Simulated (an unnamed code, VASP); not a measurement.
## Na7LiNb8O24 (Li0.12Na0.88NbO3, orthorhombic perovskite) in two plane-wave programs

Aim: how closely do two programs agree when they are given the same cell, functional and k mesh? The cell is invented: As first built, before any earlier steps moved the atoms or strained the cell (in the runner's words): 1x1x1 conventional cells of the NaNbO3 type (40 atoms: 1 Li, 24 O, 7 Na, 8 Nb); Na/Li share their sites, the best of 600 random draws by like-pair counts in two shells; start lattice of NaNbO3; atoms moved at random by 0.02 A. It may not be a known or stable phase. The structure shown is the end of the unnamed-code relaxation below.

Method: plane waves, with VASP 6.6.1 beside it; PBE, in the unnamed code.

### Step 1. The structure

The cell holds 40 atoms: 1 Li, 24 O, 7 Na and 8 Nb. Its edges and angles: a = 5.503 Å, b = 5.586 Å, c = 15.906 Å, α = 89.5°, β = 90.4°, γ = 90.7°. It derives from NaNbO3 (NaNbO3 type, space group 57), repeated 1×1×1. As first built, before any earlier steps moved the atoms or strained the cell (in the runner's words): 1x1x1 conventional cells of the NaNbO3 type (40 atoms: 1 Li, 24 O, 7 Na, 8 Nb); Na/Li share their sites, the best of 600 random draws by like-pair counts in two shells; start lattice of NaNbO3; atoms moved at random by 0.02 A.

### Step 2. The unnamed code: relaxation, PBE

The unnamed code runs on its default PAW (the set named soft_2) files.

This run makes the geometry at which the two programs are then compared.

input.yaml reads:

```yaml
crystal:
  lattice:
    - [5.506, 0.0, 0.0]
    - [0.0, 5.566, 0.0]
    - [0.0, 0.0, 15.52]
  atoms:
    - { symbol: Li, position: [0.76343, 0.21889, 0.74901] }
    - { symbol: O, position: [0.30843, 0.25224, 0.99891] }
    - { symbol: O, position: [0.69135, 0.74774, 0.50139] }
    - { symbol: O, position: [0.70054, 0.75581, 0.999] }
    - { symbol: O, position: [0.30269, 0.25497, 0.50028] }
    - { symbol: O, position: [0.19378, 0.22825, 0.24952] }
    - { symbol: O, position: [0.19094, 0.26573, 0.74947] }
    - { symbol: O, position: [0.80307, 0.73886, 0.25019] }
    - { symbol: O, position: [0.80372, 0.77088, 0.75009] }
    - { symbol: O, position: [0.53863, 0.03134, 0.139] }
    - { symbol: O, position: [0.53329, 0.46928, 0.86102] }
    - { symbol: O, position: [0.46583, 0.53437, 0.36157] }
    - { symbol: O, position: [0.46511, 0.97168, 0.64146] }
    - { symbol: O, position: [0.46515, 0.96782, 0.85948] }
    - { symbol: O, position: [0.45974, 0.52652, 0.14173] }
    - { symbol: O, position: [0.53608, 0.46616, 0.64208] }
    - { symbol: O, position: [0.53967, 0.03236, 0.36135] }
    - { symbol: O, position: [0.96546, 0.46845, 0.11241] }
    - { symbol: O, position: [0.97002, 0.03219, 0.89096] }
    - { symbol: O, position: [0.03848, 0.96677, 0.38953] }
    - { symbol: O, position: [0.04103, 0.53216, 0.60838] }
    - { symbol: O, position: [0.03477, 0.54149, 0.89092] }
    - { symbol: O, position: [0.03779, 0.95954, 0.10942] }
    - { symbol: O, position: [0.97077, 0.03195, 0.61185] }
    - { symbol: O, position: [0.96816, 0.46886, 0.39233] }
    - { symbol: Na, position: [0.24163, 0.74878, 0.00031] }
    - { symbol: Na, position: [0.75828, 0.24438, 0.50176] }
    - { symbol: Na, position: [0.75832, 0.24989, 0.00097] }
    - { symbol: Na, position: [0.24205, 0.75483, 0.50026] }
    - { symbol: Na, position: [0.24212, 0.77931, 0.24982] }
    - { symbol: Na, position: [0.24084, 0.71509, 0.74932] }
    - { symbol: Na, position: [0.76129, 0.28647, 0.25115] }
    - { symbol: Nb, position: [0.26036, 0.27376, 0.12753] }
    - { symbol: Nb, position: [0.26266, 0.22886, 0.87452] }
    - { symbol: Nb, position: [0.74598, 0.76546, 0.37383] }
    - { symbol: Nb, position: [0.74537, 0.73095, 0.62594] }
    - { symbol: Nb, position: [0.74738, 0.72593, 0.87373] }
    - { symbol: Nb, position: [0.74994, 0.76777, 0.12625] }
    - { symbol: Nb, position: [0.25647, 0.22787, 0.62565] }
    - { symbol: Nb, position: [0.25934, 0.26873, 0.37223] }
kpoints:
  mp_grid: { grid: [3, 3, 1] }
hamiltonian:
  xc: pbe
scf:
  occupations: { method: fixed }
output:
  forces: true
  stress: true
relax:
  f_tol: 0.02
  max_steps: 45
  cell: { stress_tol: 0.1 }
```

Run with:

```
$ dft run input.yaml --threads 4 --pin off --max-ram 15360MiB --backend cpu --events-out ev --progress --plain --runs-dir out
```

Numbers of over 12 decimals in the logs are rounded to 6 here.

What it wrote:

```text
The last accepted step is kept in <dir> (removed where the run ends without a failure and the disk answers)
Engine: dft, aarch64-unknown-linux-gnu
Pseudopotentials: kind: paw
Pseudopotential: Li, paw, valence charge 3, recommended cutoff 420 eV (normal), Li.paw
Pseudopotential: O, paw, valence charge 6, recommended cutoff 420 eV (normal), O.paw
Pseudopotential: Na, paw, valence charge 9, recommended cutoff 420 eV (normal), Na.paw
Pseudopotential: Nb, paw, valence charge 13, recommended cutoff 420 eV (normal), Nb.paw
Functional definition: PBE
  parameter kappa = 0.804
  parameter beta = 0.066725
  exchange = pbe_x(kappa = kappa, mu = beta*pi^2/3)
  correlation = pbe_c(beta = beta)
Crystal: 40 atoms, lattice volume = 475.632 Å³
Basis set: ecut = 420 eV, 9255 PW (Γ), exchange–correlation on 80×80×216 points (8 copies of the dense FFT grid, shifted against one another)
Bands: 197, of which v1, the nominal top of the filled ones, is band 157 counted from 1 (156 counted from 0)
Symmetry: 1 space group operations
Space group: P1 (ITA 1), of the structure as read, at distance tolerance 7.8e-5 Å
k-points: 5 of 9 (time reversal used)
Non-local potential: Li, projectors of the file, l = 0: 3, l = 1: 2, l = 2: 1
Non-local potential: O, projectors of the file, l = 0: 2, l = 1: 2, l = 2: 1
Non-local potential: Na, projectors of the file, l = 0: 3, l = 1: 2, l = 2: 1
Non-local potential: Nb, projectors of the file, l = 0: 3, l = 1: 2, l = 2: 2, l = 3: 1
PAW form: soft (Blöchl's): semilocal exchange-correlation on the pseudo side does not see the compensation charge
PAW one-centre angular grid: Li, 110 points (default); XC on 64 Gauss nodes
PAW one-centre angular grid: O, 110 points (default); XC on 64 Gauss nodes
PAW one-centre angular grid: Na, 110 points (default); XC on 64 Gauss nodes
PAW one-centre angular grid: Nb, 590 points (default); XC on 64 Gauss nodes
Initial density: superposition of atomic densities (neutral atoms: chi_scale 0, normalization atom), corrected by the library's trained network
Initial wavefunctions: pseudopotential atomic-orbital guess
Functional: x = pbe(κ = 0.804, μ = 0.219515), c = pbe(β = 0.066725)
SCF iter   1: F=—  HF=-60685.949053 eV  |F-HF|=—  |Δ(HF+E_count)|=         —  Δρ=1.81e-3  dr2=2.65e-2  ethr=1.77e-3  ⟨swp⟩=4.8  Hψ=2915  notcnv=0  defer=186
preconditioner: auto → Resta (q_TF=auto, 2.546 Å⁻¹)  ε∞=4.3  [insulator: Δε(μ)=1.976 eV  Ē_g=14.312 eV  n_scr=116 (ndim 8)  ℏωp=26.0 eV  f_vac=0.032  ε∞_Penn≈4.3]
SCF iter   2: F=—  HF=-60685.953404 eV  |F-HF|=—  |Δ(HF+E_count)|=   4.35e-3  Δρ=1.00e-3  dr2=3.89e-3  ethr=8.43e-6  ⟨swp⟩=2.2  Hψ=1721  notcnv=0  defer=190
SCF iter   3: F=—  HF=-60685.954439 eV  |F-HF|=—  |Δ(HF+E_count)|=   1.04e-3  Δρ=5.72e-4  dr2=1.45e-3  ethr=1.24e-6  ⟨swp⟩=2.4  Hψ=1235  notcnv=0  defer=190
SCF iter   4: F=—  HF=-60685.954440 eV  |F-HF|=—  |Δ(HF+E_count)|=   7.98e-7  Δρ=1.90e-4  dr2=1.51e-4  ethr=4.60e-7  ⟨swp⟩=2.0  Hψ=1221  notcnv=0  defer=183
SCF iter   5: F=—  HF=-60685.954481 eV  |F-HF|=—  |Δ(HF+E_count)|=   4.14e-5  Δρ=5.17e-5  dr2=1.54e-5  ethr=4.79e-8  ⟨swp⟩=2.0  Hψ=1203  notcnv=0  defer=175
SCF iter   6: F=—  HF=-60685.955240 eV  |F-HF|=—  |Δ(HF+E_count)|=   7.59e-4  Δρ=4.78e-5  dr2=9.87e-6  ethr=4.92e-9  ⟨swp⟩=2.0  Hψ=1696  notcnv=0  defer=174
SCF iter   7: F=—  HF=-60685.955238 eV  |F-HF|=—  |Δ(HF+E_count)|=   1.22e-6  Δρ=9.99e-6  dr2=4.13e-7  ethr=3.14e-9  ⟨swp⟩=2.0  Hψ=1266  notcnv=0  defer=174
SCF iter   8: F=—  HF=-60685.955239 eV  |F-HF|=—  |Δ(HF+E_count)|=   2.52e-7  Δρ=4.18e-6  dr2=1.03e-7  ethr=3.18e-11  ⟨swp⟩=4.0  Hψ=2932  notcnv=0
SCF iter   9: F=-60685.955239 eV  HF=-60685.955239 eV  |F-HF|=1.89e-8  |Δ(HF+E_count)|=   9.10e-9  Δρ=2.60e-6  dr2=2.89e-8  ethr=3.18e-11  ⟨swp⟩=3.6  Hψ=2494  notcnv=0
SCF 1 converged in 9 iterations: F = -60685.955239 eV  dr2 = 2.89e-8
  greatest PAW one-centre occupation: 1.000 electrons in one spin orbital (limit 2), on the Li atom at site 0 (counted from 0), in its partial waves of l = 0
relax step   1: F+E_penalty+E_count = -60685.95523858 eV  Δ(F+E_penalty+E_count) = +0.000e0 eV  max|allowed force component| = 2.609e0 eV/Å  Δτ_max = 0.0000 Å  P = +5.152 GPa  Ω = 475.632 Å³  (9 SCF iters, dr2 threshold 1.00e-7 eV, accepted)
Crystal: 40 atoms, lattice volume = 486.649 Å³
Basis set: ecut = 420 eV, 9543 PW (Γ), exchange–correlation on 80×80×216 points (8 copies of the dense FFT grid, shifted against one another)
Initial density: handed on by an earlier stage of this run
Initial wavefunctions: those handed on with the density
iter 1 solved again at ethr=9.17e-5 eV; its pass at ethr=3.10e-3 eV (dr2=2.88e-1 eV) is discarded
SCF iter   1: F=—  HF=-60686.868973 eV  |F-HF|=—  |Δ(HF+E_count)|=         —  Δρ=1.04e-2  dr2=2.89e-1  ethr=9.17e-5  ⟨swp⟩=1.8  Hψ=3312  notcnv=0  defer=188
[...]
SCF iter   1: F=—  HF=-60687.339936 eV  |F-HF|=—  |Δ(HF+E_count)|=         —  Δρ=1.09e-4  dr2=1.73e-6  ethr=1.12e-7  ⟨swp⟩=3.0  Hψ=5174  notcnv=0  defer=190
preconditioner: auto → Resta (q_TF=auto, 2.534 Å⁻¹)  ε∞=4.3  [insulator: Δε(μ)=2.283 eV  Ē_g=14.140 eV  n_scr=118 (ndim 8)  ℏωp=25.7 eV  f_vac=0.042  ε∞_Penn≈4.3]
[...]
SCF converged after 6 iterations
Free energy (F): -60687.341659 eV
Harris-Foulkes:  -60687.341659 eV  (|F-HF|=2.91e-10)
Internal energy: -60687.341659 eV  (E = F + TS)
E sigma→0 (E₀):  -60687.341659 eV
Fermi energy:    7.143068 eV
--- Per-component energies (eV) ---
  E_band       = -2927.439172
  E_kinetic    = 8222.773866
  E_local      = -24307.979846  (includes V_loc(G=0)·N_el)
  E_nonlocal   = 2836.868465
  E_hartree    = 8323.060655
  E_xc         = -3466.512643
  E_vxc        = -4336.168427  (∫ρ·V_xc dr)
  E_paw        = -30228.152313  (= ΣΔE_a)
  E_vpaw       = -1989.112882  (= ΣTr[D̂ρ^β])
  E_aug_tail   = 0.058668  (compensation charges beyond the density's cutoff)
  E_ewald      = -22067.458509
  E_smearing   = -0.000000  (= −TS)
  E_closure    = -0.000000  (closes the sum)
  Σ components = -60687.341659   (vs F -60687.341659, Δ=0.00e0)
--- Forces (eV/Å), atoms counted from 1 ---
  atom   1  Li     0.00607810    -0.00506453     0.00621129
  atom   2  O      0.00020494     0.00077472     0.00761655
  atom   3  O      0.00006214    -0.00065726    -0.00950653
  atom   4  O     -0.00075656     0.00195541     0.00058982
  atom   5  O      0.00092836     0.00065186    -0.00251485
  atom   6  O      0.00182098    -0.00022318     0.00423415
  atom   7  O     -0.00494284     0.00228781     0.00603347
  atom   8  O     -0.00193885     0.00060879     0.00594449
  atom   9  O      0.00436927     0.00293679     0.00587925
  atom  10  O     -0.00210676     0.00161051     0.00139299
  atom  11  O     -0.00383717     0.00248048     0.00176989
  atom  12  O      0.00328517    -0.00113031     0.00385703
  atom  13  O     -0.00259657     0.00483472     0.00157818
  atom  14  O      0.00698199     0.00071471     0.00315571
  atom  15  O      0.00064596    -0.00174820     0.00154457
  atom  16  O     -0.01105703    -0.00180093     0.00160878
  atom  17  O     -0.00269937     0.00135401     0.00186490
  atom  18  O      0.00139942    -0.00216413     0.00135722
  atom  19  O     -0.00111109     0.00200202     0.00079232
  atom  20  O      0.00311021     0.00027666     0.00203258
  atom  21  O      0.00844328    -0.00167314     0.00202150
  atom  22  O      0.00011112    -0.00232509     0.00037632
  atom  23  O      0.00597667     0.00332689     0.00196943
  atom  24  O      0.00274546     0.00802583     0.00247751
[...]
atom  33  Nb    -0.00010952     0.00186859    -0.00604522
  atom  34  Nb     0.00136285     0.00043506    -0.00451917
  atom  35  Nb    -0.00006432    -0.00276650    -0.00676226
  atom  36  Nb    -0.00452658     0.00105971    -0.00960744
  atom  37  Nb    -0.00155684    -0.00492177    -0.00229505
  atom  38  Nb    -0.00560669    -0.00293584    -0.00357548
  atom  39  Nb    -0.00121277    -0.00662892    -0.01170490
  atom  40  Nb    -0.00321654     0.00144589    -0.00688533
  max |Σ_I F_I| component: 7.93e-5 eV/Å
--- Stress (GPa, compression-positive) ---
        0.004279       0.008201       0.005353
        0.008201       0.004502      -0.003195
        0.005354      -0.003195       0.031449
  P = ⅓ Tr σ = 0.0134 GPa (0.134 kbar)
--- Relaxed structure (28 steps of the walk, 27 accepted, 2 SCFs on fresh bases) ---
  F+E_penalty+E_count = -60687.34165892 eV   max|allowed force component| = 1.170e-2 eV/Å   (the final SCF, on the basis selected at the relaxed cell)
  cell:  # Å, volume = 488.9007 Å³
    - [5.502860, -0.034448, -0.017188]
    - [-0.034823, 5.586044, 0.022314]
    - [-0.048449, 0.062220, 15.905803]
  atoms:
    - { symbol: Li, position: [0.785321, 0.175692, 0.714381] }
    - { symbol: O, position: [0.311330, 0.267745, 1.004145] }
    - { symbol: O, position: [0.690230, 0.733885, 0.507355] }
    - { symbol: O, position: [0.679955, 0.751719, 1.004469] }
    - { symbol: O, position: [0.320847, 0.256236, 0.506878] }
    - { symbol: O, position: [0.184934, 0.224812, 0.255378] }
    - { symbol: O, position: [0.159067, 0.263884, 0.752578] }
    - { symbol: O, position: [0.819614, 0.737366, 0.255420] }
    - { symbol: O, position: [0.816124, 0.800904, 0.753334] }
    - { symbol: O, position: [0.533940, 0.025432, 0.145293] }
    - { symbol: O, position: [0.504807, 0.507094, 0.860584] }
    - { symbol: O, position: [0.475841, 0.515887, 0.363020] }
    - { symbol: O, position: [0.466193, 0.964411, 0.645408] }
    - { symbol: O, position: [0.466955, 0.998577, 0.864482] }
    - { symbol: O, position: [0.469392, 0.523471, 0.148827] }
    - { symbol: O, position: [0.560822, 0.452827, 0.654092] }
    - { symbol: O, position: [0.535007, 0.017044, 0.366332] }
    - { symbol: O, position: [0.961785, 0.457762, 0.114926] }
    - { symbol: O, position: [0.969103, 0.039481, 0.900672] }
    - { symbol: O, position: [0.036118, 0.958896, 0.399788] }
    - { symbol: O, position: [0.058472, 0.554096, 0.616475] }
    - { symbol: O, position: [0.011640, 0.539596, 0.893819] }
    - { symbol: O, position: [0.039540, 0.956645, 0.112580] }
    - { symbol: O, position: [0.960620, 0.050486, 0.612755] }
    - { symbol: O, position: [0.974137, 0.459097, 0.395481] }
    - { symbol: Na, position: [0.246406, 0.770585, -0.00841131] }
    - { symbol: Na, position: [0.750798, 0.221942, 0.492607] }
    - { symbol: Na, position: [0.743717, 0.279347, -0.00795071] }
    - { symbol: Na, position: [0.259820, 0.721615, 0.493811] }
    - { symbol: Na, position: [0.258325, 0.781360, 0.243865] }
    - { symbol: Na, position: [0.263132, 0.715161, 0.747160] }
    - { symbol: Na, position: [0.739020, 0.284255, 0.245126] }
    - { symbol: Nb, position: [0.245976, 0.270186, 0.119006] }
    - { symbol: Nb, position: [0.237680, 0.245526, 0.867718] }
    - { symbol: Nb, position: [0.757362, 0.757507, 0.370165] }
    - { symbol: Nb, position: [0.763926, 0.719137, 0.622179] }
    - { symbol: Nb, position: [0.754546, 0.751577, 0.868705] }
    - { symbol: Nb, position: [0.744571, 0.770744, 0.119590] }
    - { symbol: Nb, position: [0.262668, 0.225053, 0.622083] }
    - { symbol: Nb, position: [0.240219, 0.255348, 0.370493] }
```

Elapsed: 7.1 min, on 4 threads of Arm Neoverse V1, shared host; peak memory 1.9 GiB.

Reading the cycles: dr2 is the Hartree energy of the density residual (eV), the measure of convergence; HF is the Harris–Foulkes estimate of the energy, which meets the free energy F at convergence.

(Continued in part 2 of 2.)

[Lines on the potential files, build, host, timing and source positions are cut from VASP's logs without a mark.]

[Logs are printed without paths, hosts, clocks, repeated set-up lines and the standing remarks that a program may print on its own settings, such as how far it seeks lower states.]

[Hosts, paths, dates, database ids (printed as entryN), source tags and the programs' standing remarks are cut or masked in the printed files.]

[VASP runs that did not converge can be left out without a line of their own.]
